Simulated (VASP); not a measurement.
# AsP (R3m) in VASP: a series of runs

The runs below take AsP through single point, with PBEsol.

Everything below comes from runs of VASP 6.6.1. Logs are shortened: lines on timing, memory, paths and dates and some standing lists are left out, and cuts for length are marked.

### Step 1. The structure

The structure is trigonal, space group R3m (No. 160). Conventional cell: a = 3.634 Å, b = 3.634 Å, c = 9.575 Å, α = 90.00°, β = 90.00°, γ = 120.00°. P (site symmetry 3m) is surrounded by 3 As at 2.43 Å. As (site symmetry 3m) is surrounded by 3 P at 2.43 Å.

The cell comes from a database or a generator and needn't be the stable form of this composition.

### Step 2. Single point, PBEsol

The input, INCAR:

```
ALGO = Normal
EDIFF = 1E-6
ENCUT = 520
GGA = PS
ISIF = 2
ISMEAR = 0
LASPH = True
LCHARG = False
LREAL = False
LWAVE = False
NBANDS = 12
NELM = 80
PREC = Accurate
SIGMA = 0.1
```

The input, KPOINTS:

```
k-points
0
Gamma
  12 12 12
```

The input, POSCAR:

```
AsP
1.0
    1.8170556739      1.0490775824      3.1918330687
   -1.8170556739      1.0490775824      3.1918330687
    0.0000000000     -2.0981551649      3.1918330687
P As
1 1
Direct
    0.7695142784      0.7695142784      0.7695142784
    0.2304857216      0.2304857216      0.2304857216
```

Potentials or basis: VASP PAW PBE potentials, release 64 (P, As).

Run with:

```bash
$ cat potpaw_PBE.64/P/POTCAR potpaw_PBE.64/As/POTCAR > POTCAR
$ mpirun -np 1 vasp_std > vasp.out
```

OUTCAR:

```text
EDIFF = 1E-6
   ENCUT = 520
   GGA = PS
   ISIF = 2
   ISMEAR = 0
   LASPH = True
   LREAL = False
   NELM = 80
   PREC = Accurate

 ion  position               nearest neighbor table
   1  0.770  0.770  0.770-   2 2.43   2 2.43   2 2.43   2 2.88   2 2.88   2 2.88
   2  0.230  0.230  0.230-   1 2.43   1 2.43   1 2.43   1 2.88   1 2.88   1 2.88

  LATTYP: Found a trigonal (rhomboedric) cell.
 ALAT       =     3.8196928456
 COS(alpha) =     0.5474051775

  Lattice vectors:

 A1 = (   1.8170556739,   1.0490775824,   3.1918330687)
 A2 = (  -1.8170556739,   1.0490775824,   3.1918330687)
 A3 = (   0.0000000000,  -2.0981551649,   3.1918330687)

Analysis of symmetry for initial positions (statically):
=====================================================================
 Subroutine PRICEL returns:
 Original cell was already a primitive cell.

 Routine SETGRP: Setting up the symmetry group for a
 trigonal (rhombohedral) supercell.

 Subroutine GETGRP returns: Found  6 space group operations
 (whereof  6 operations were pure point group operations)
 out of a pool of 12 trial point group operations.

The static configuration has the point symmetry C_3v.

Analysis of symmetry for dynamics (positions and initial velocities):
=====================================================================
 Subroutine PRICEL returns:
 Original cell was already a primitive cell.

 Routine SETGRP: Setting up the symmetry group for a
 trigonal (rhombohedral) supercell.

 Subroutine GETGRP returns: Found  6 space group operations
 (whereof  6 operations were pure point group operations)
 out of a pool of 12 trial point group operations.

The dynamic configuration has the point symmetry C_3v.

 Subroutine INISYM returns: Found  6 space group operations
 (whereof  6 operations are pure point group operations),
 and found     1 'primitive' translations

----------------------------------------------------------------------------------------

                                     Primitive cell

  volume of cell :      36.5063

  direct lattice vectors                    reciprocal lattice vectors
     1.817055674  1.049077582  3.191833069     0.275170435  0.158869725  0.104433198
    -1.817055674  1.049077582  3.191833069    -0.275170435  0.158869725  0.104433198
     0.000000000 -2.098155165  3.191833069     0.000000000 -0.317739449  0.104433198

  length of vectors
     3.819692846  3.819692846  3.819692846     0.334461732  0.334461732  0.334461732

  position of ions in fractional coordinates (direct lattice)
     0.769514278  0.769514278  0.769514278
     0.230485722  0.230485722  0.230485722

  ion indices of the primitive-cell ions
   primitive index   ion index
                 1           1
                 2           2

----------------------------------------------------------------------------------------

 KPOINTS: k-points

Automatic generation of k-mesh.
 Grid dimensions read from file:
 generate k-points for:   12   12   12

 Generating k-lattice:

  Cartesian coordinates                     Fractional coordinates (reciprocal lattice)
     0.022930870  0.013239144  0.008702766     0.083333333 -0.000000000 -0.000000000
    -0.022930870  0.013239144  0.008702766    -0.000000000  0.083333333 -0.000000000
     0.000000000 -0.026478287  0.008702766     0.000000000  0.000000000  0.083333333

  Length of vectors
     0.027871811  0.027871811  0.027871811

  Shift w.r.t. Gamma in fractional coordinates (k-lattice)
     0.000000000  0.000000000  0.000000000

 Subroutine IBZKPT returns following result:
 ===========================================

 Found    189 irreducible k-points:

 Following reciprocal coordinates:
            Coordinates               Weight
  0.000000  0.000000  0.000000      1.000000
  0.083333 -0.000000 -0.000000      6.000000
  0.166667 -0.000000 -0.000000      6.000000
  0.250000  0.000000 -0.000000      6.000000
  0.333333 -0.000000 -0.000000      6.000000
  0.416667  0.000000 -0.000000      6.000000
[... 16 lines left out ...]
  0.500000  0.166667 -0.000000     12.000000
 -0.416667  0.166667  0.000000     12.000000
 [... further k-points ...]
   k-points           NKPTS =    189   k-points in BZ     NKDIM =    189   number of bands    NBANDS=     12
   number of dos      NEDOS =    301   number of ions     NIONS =      2
   total plane-waves  NPLWV =  21952
   dimension x,y,z NGX =    28 NGY =   28 NGZ =   28
   dimension x,y,z NGXF=    56 NGYF=   56 NGZF=   56
   ions per type =               1   1
   NGX,Y,Z   is equivalent  to a cutoff of  12.19, 12.19, 12.19 a.u.
   NGXF,Y,Z  is equivalent  to a cutoff of  24.37, 24.37, 24.37 a.u.
 SYSTEM =  unknown system
   PREC   = accura    normal or accurate (medium, high low for compatibility)
   ISTART =      0    job   : 0-new  1-cont  2-samecut
   ICHARG =      2    charge: 1-file 2-atom 10-const
   ISPIN  =      1    spin polarized calculation?
   LNONCOLLINEAR =      F non collinear calculations
   LSORBIT =      F    spin-orbit coupling
   LASPH  =      T    aspherical Exc in radial PAW
   ENCUT  =  520.0 eV  38.22 Ry    6.18 a.u.   7.10  7.10  7.10*2*pi/ulx,y,z
   NELM   =     80;   NELMIN=  2; NELMDL= -5     # of ELM steps
   EDIFF  = 0.1E-05   stopping-criterion for ELM
   LREAL  =      F    real-space projection
   EDIFFG = 0.1E-04   stopping-criterion for IOM
   NSW    =      0    number of steps for IOM
   IBRION =     -1    ionic relax: 0-MD 1-quasi-New 2-CG
   NFREE  =      0    steps in history (QN), initial steepest desc. (CG)
   ISIF   =      2    stress and relaxation
   ISYM   =      2    0-nonsym 1-usesym 2-fastsym
   POTIM  = 0.5000    time-step for ionic-motion
   TEBEG  =    0.0;   TEEND  =   0.0 temperature during run
   PSTRESS=    0.0 pullay stress
   NELECT =      10.0000    total number of electrons
   NUPDOWN=      -1.0000    fix difference up-down
   EMIN   =  10.00;   EMAX   =-10.00  energy-range for DOS
   EFERMI =   0.00;   METHOD = LEGACY
   ISMEAR =     0;   SIGMA  =   0.10  broadening in eV -4-tet -1-fermi 0-gaus
   EFERMI_NEDOS =   21; number of points for ismear=-14 and -15
   IALGO  =     38    algorithm
   IMIX   =      4    mixing-type and parameters
     AMIX     =   0.40;   BMIX     =  1.00
     AMIX_MAG =   1.60;   BMIX_MAG =  1.00
  volume/ion in A,a.u.               =      18.25       123.18
  Fermi-wavevector in a.u.,A,eV,Ry     =   1.063210  2.009176 15.380238  1.130416
  Thomas-Fermi vector in A             =   2.198687
   LORBIT       =      0    0 simple, 1 ext, 2 COOP (PROOUT), +10 PAW based schemes
   GGA     = PS    functional components
   LHFCALC =     F    Hartree Fock is set to
   AEXX    =    0.0000 exact exchange contribution
   IVDW    =     0    specifies the selected vdW correction
   LEPSILON=     F    determine dielectric tensor
   LRPA    =     F    only Hartree local field effects (RPA)
 non-spin polarized calculation
 Gauss-broadening in eV      SIGMA  =   0.10
  energy-cutoff  :      520.00
  volume of cell :       36.51
 maximum number of plane-waves:      1002
   NGX = 15   NGY = 15   NGZ = 15

 number of electron      10.0000000 magnetization

 Free energy of the ion-electron system (eV)
  ---------------------------------------------------
  ext. energy  EPLUGINS =         0.00000000
  ---------------------------------------------------
  free energy    TOTEN  =       -10.80267678 eV

  energy without entropy =      -10.80193672  energy(sigma->0) =      -10.80230675

 E-fermi :   7.2413     XC(G=0): -10.6132

 val. band max:        7.2071746075   @ k =   0.3333   0.2500   0.2500
 cond. band min:       7.2917131014   @ k =   0.4167   0.0000  -0.0000
 fundamental gap:      0.0845384939
 Fermi energy:         7.2412991776

 k-point     1 :       0.0000    0.0000    0.0000
  band No.  band energies     occupation
      1      -8.5795      2.00000
      2       2.7789      2.00000
      3       4.5836      2.00000
      4       4.7584      2.00000
      5       4.7584      2.00000
      6       9.1630      0.00000
      7      10.3039      0.00000
      8      10.3039      0.00000
      9      13.1587      0.00000
     10      13.1587      0.00000
     11      13.9490      0.00000
     12      15.0092      0.00000

 k-point     2 :       0.0833   -0.0000   -0.0000
  band No.  band energies     occupation
      1      -8.4763      2.00000
      2       2.1023      2.00000
      3       4.5780      2.00000
      4       4.7046      2.00000
      5       5.0891      2.00000
      6       9.2705      0.00000
      7      10.1471      0.00000
      8      10.1645      0.00000
      9      12.6722      0.00000
     10      12.9651      0.00000
     11      13.3858      0.00000
     12      15.8136      0.00000

 k-point     3 :       0.1667   -0.0000   -0.0000
  band No.  band energies     occupation
      1      -8.1678      2.00000
      2       0.7771      2.00000
      3       4.4926      2.00000
      4       4.5724      2.00000
      5       5.5974      2.00000
      6       9.1416      0.00000
      7       9.6150      0.00000
      8       9.7785      0.00000
      9      12.3382      0.00000
     10      13.2123      0.00000
     11      13.2189      0.00000
     12      17.4184      0.00000
[... 286 lines left out ...]
 k-point    23 :       0.5000    0.1667   -0.0000
  band No.  band energies     occupation
      1      -5.5777      2.00000
      2      -3.6076      2.00000
      3       2.2940      2.00000
      4       3.6936      2.00000
      5       4.7648      2.00000
      6       8.7911      0.00000
      7       9.2596      0.00000
      8      10.5304      0.00000
      9      13.7816      0.00000
     10      17.0769      0.00000
     11      17.9955      0.00000
     12      18.9502      0.00000

 k-point    24 :      -0.4167    0.1667    0.0000
  band No.  band energies     occupation
      1      -5.2154      2.00000
      2      -4.0574      2.00000
      3       2.0908      2.00000
      4       4.1006      2.00000
      5       4.9538      2.00000
      6       8.1860      0.00000
      7       8.8556      0.00000
      8      10.8336      0.00000
      9      15.1093      0.00000
     10      15.9904      0.00000
     11      16.6630      0.00000
     12      20.0372      0.00000

 [... further k-points ...]

------------------------ aborting loop because EDIFF is reached ----------------------------------------

  FORCE on cell =-STRESS in cart. coord.  units (eV):
  Direction    XX          YY          ZZ          XY          YZ          ZX
  --------------------------------------------------------------------------------------
  -------------------------------------------------------------------------------------
  Total        0.0727348      0.0727348      0.0632204     -0.0000000     -0.0000000      0.0000000
  in kB        3.1921647      3.1921647      2.7746001     -0.0000000     -0.0000000      0.0000000
  external PRESSURE =       3.0529765 kB  Pullay stress =       0.0000000 kB

 VOLUME and BASIS-vectors are now :
 -----------------------------------------------------------------------------
  energy-cutoff  :      520.00
  volume of cell :       36.51
      direct lattice vectors                 reciprocal lattice vectors
     1.817055674  1.049077582  3.191833069     0.275170435  0.158869725  0.104433198
    -1.817055674  1.049077582  3.191833069    -0.275170435  0.158869725  0.104433198
     0.000000000 -2.098155165  3.191833069     0.000000000 -0.317739449  0.104433198

 POSITION                                       TOTAL-FORCE (eV/Angst)
 -----------------------------------------------------------------------------------
      0.00000     -0.00000      7.36848         0.000000      0.000000     -0.030380
      0.00000     -0.00000      2.20702         0.000000     -0.000000      0.030380
 -----------------------------------------------------------------------------------
    total drift:                               -0.000000      0.000000      0.000153

  FREE ENERGIE OF THE ION-ELECTRON SYSTEM (eV)
  ---------------------------------------------------
  free  energy   TOTEN  =       -10.8026767774 eV

  energy  without entropy=      -10.8019367197  energy(sigma->0) =      -10.80230675
```

Run time: 56 s. Hardware: 1 thread of Intel Xeon Platinum 8259CL at 2.50GHz (Skylake/Cascade Lake), shared host; peak memory 0.22 GiB.

Results:

* Free energy: -10.8027 eV
* Pressure: 0.3 GPa
* Largest force: 0.030 eV/Å
* Band gap on the k mesh: none (metal or under the smearing width)

Forces in eV/Å, atoms in the order of the input:
```
P    0.000  0.000 -0.030
As   0.000  0.000  0.030
```

Caveat: the PAW data sets were made with another functional, which shifts forces and pressure a little.

### Step 3. Single point, PBEsol

The input, INCAR:

```
SYSTEM = AsP
ALGO = Normal
EDIFF = 1E-7
ENCUT = 520
GGA = PS
ISIF = 2
ISMEAR = 0
LASPH = .TRUE.
LCHARG = .FALSE.
LREAL = .FALSE.
LWAVE = .FALSE.
NBANDS = 12
NELM = 80
PREC = Accurate
SIGMA = 0.15
```

The input, KPOINTS:

```
k-points
0
G
  12 12 12
  0 0 0
```

POSCAR is that of step 2.

Potentials or basis: VASP PAW PBE potentials, release 64 (P, As).

Run with:

```bash
$ cat potpaw_PBE.64/P/POTCAR potpaw_PBE.64/As/POTCAR > POTCAR
$ mpirun -np 1 vasp_std > vasp.out
```

OUTCAR:

```text
SYSTEM = AsP
   EDIFF = 1E-7
   ENCUT = 520
   GGA = PS
   ISIF = 2
   ISMEAR = 0
   LASPH = .TRUE.
   LREAL = .FALSE.
   NELM = 80
   PREC = Accurate

 ion  position               nearest neighbor table
   1  0.770  0.770  0.770-   2 2.43   2 2.43   2 2.43   2 2.88   2 2.88   2 2.88
   2  0.230  0.230  0.230-   1 2.43   1 2.43   1 2.43   1 2.88   1 2.88   1 2.88

  LATTYP: Found a trigonal (rhomboedric) cell.
 ALAT       =     3.8196928456
 COS(alpha) =     0.5474051775

  Lattice vectors:

 A1 = (   1.8170556739,   1.0490775824,   3.1918330687)
 A2 = (  -1.8170556739,   1.0490775824,   3.1918330687)
 A3 = (   0.0000000000,  -2.0981551649,   3.1918330687)

Analysis of symmetry for initial positions (statically):
=====================================================================
 Subroutine PRICEL returns:
 Original cell was already a primitive cell.

 Routine SETGRP: Setting up the symmetry group for a
 trigonal (rhombohedral) supercell.

 Subroutine GETGRP returns: Found  6 space group operations
 (whereof  6 operations were pure point group operations)
 out of a pool of 12 trial point group operations.

The static configuration has the point symmetry C_3v.

Analysis of symmetry for dynamics (positions and initial velocities):
=====================================================================
 Subroutine PRICEL returns:
 Original cell was already a primitive cell.

 Routine SETGRP: Setting up the symmetry group for a
 trigonal (rhombohedral) supercell.

 Subroutine GETGRP returns: Found  6 space group operations
 (whereof  6 operations were pure point group operations)
 out of a pool of 12 trial point group operations.

The dynamic configuration has the point symmetry C_3v.

 Subroutine INISYM returns: Found  6 space group operations
 (whereof  6 operations are pure point group operations),
 and found     1 'primitive' translations

----------------------------------------------------------------------------------------

[... 116 lines left out ...]
   LORBIT       =      0    0 simple, 1 ext, 2 COOP (PROOUT), +10 PAW based schemes
   GGA     = PS    functional components
   LHFCALC =     F    Hartree Fock is set to
   AEXX    =    0.0000 exact exchange contribution
   IVDW    =     0    specifies the selected vdW correction
   LEPSILON=     F    determine dielectric tensor
   LRPA    =     F    only Hartree local field effects (RPA)
 non-spin polarized calculation
 Gauss-broadening in eV      SIGMA  =   0.15
  energy-cutoff  :      520.00
  volume of cell :       36.51
 maximum number of plane-waves:      1002
   NGX = 15   NGY = 15   NGZ = 15

 number of electron      10.0000000 magnetization

 Free energy of the ion-electron system (eV)
  ---------------------------------------------------
  ext. energy  EPLUGINS =         0.00000000
  ---------------------------------------------------
  free energy    TOTEN  =       -10.80315814 eV

  energy without entropy =      -10.80135630  energy(sigma->0) =      -10.80225722

 E-fermi :   7.2258     XC(G=0): -10.6132

 val. band max:        7.2068066978   @ k =   0.3333   0.2500   0.2500
 cond. band min:       7.2916482278   @ k =   0.4167   0.0000  -0.0000
 fundamental gap:      0.0848415300
 Fermi energy:         7.2257939888

 k-point     1 :       0.0000    0.0000    0.0000
  band No.  band energies     occupation
      1      -8.5797      2.00000
      2       2.7789      2.00000
      3       4.5835      2.00000
      4       4.7582      2.00000
      5       4.7582      2.00000
      6       9.1624      0.00000
      7      10.3038      0.00000
      8      10.3038      0.00000
      9      13.1588      0.00000
     10      13.1588      0.00000
     11      13.9494      0.00000
     12      15.0093      0.00000
[... 331 lines left out ...]
 k-point    24 :      -0.4167    0.1667    0.0000
  band No.  band energies     occupation
      1      -5.2156      2.00000
      2      -4.0575      2.00000
      3       2.0906      2.00000
      4       4.1006      2.00000
      5       4.9539      2.00000
      6       8.1860      0.00000
      7       8.8556      0.00000
      8      10.8336      0.00000
      9      15.1093      0.00000
     10      15.9904      0.00000
     11      16.6628      0.00000
     12      20.0372      0.00000

 [... further k-points ...]
[... 5 lines left out ...]
  --------------------------------------------------------------------------------------
  -------------------------------------------------------------------------------------
  Total        0.0615235      0.0615235      0.0692594      0.0000000     -0.0000000      0.0000000
  in kB        2.7001300      2.7001300      3.0396384      0.0000000     -0.0000000      0.0000000
  external PRESSURE =       2.8132994 kB  Pullay stress =       0.0000000 kB

 VOLUME and BASIS-vectors are now :
 -----------------------------------------------------------------------------
  energy-cutoff  :      520.00
  volume of cell :       36.51
      direct lattice vectors                 reciprocal lattice vectors
     1.817055674  1.049077582  3.191833069     0.275170435  0.158869725  0.104433198
    -1.817055674  1.049077582  3.191833069    -0.275170435  0.158869725  0.104433198
     0.000000000 -2.098155165  3.191833069     0.000000000 -0.317739449  0.104433198

 POSITION                                       TOTAL-FORCE (eV/Angst)
 -----------------------------------------------------------------------------------
      0.00000     -0.00000      7.36848         0.000000      0.000000     -0.035742
      0.00000     -0.00000      2.20702         0.000000     -0.000000      0.035742
 -----------------------------------------------------------------------------------
    total drift:                               -0.000000      0.000000      0.000268

  FREE ENERGIE OF THE ION-ELECTRON SYSTEM (eV)
  ---------------------------------------------------
  free  energy   TOTEN  =       -10.8031581404 eV

  energy  without entropy=      -10.8013562985  energy(sigma->0) =      -10.80225722
```

Wall time 84 s (1 thread of Intel Xeon Platinum 8259CL at 2.50GHz (Skylake/Cascade Lake), shared host); peak memory 0.22 GiB.

What came out:

- Free energy: -10.8032 eV
- Pressure: 0.3 GPa
- Largest force: 0.036 eV/Å
- Band gap on the k mesh: none (metal or under the smearing width)

Forces on the atoms (eV/Å):
```
P    0.000  0.000 -0.036
As   0.000  0.000  0.036
```

Caveat: the PAW data sets were made with another functional, which shifts forces and pressure a little.
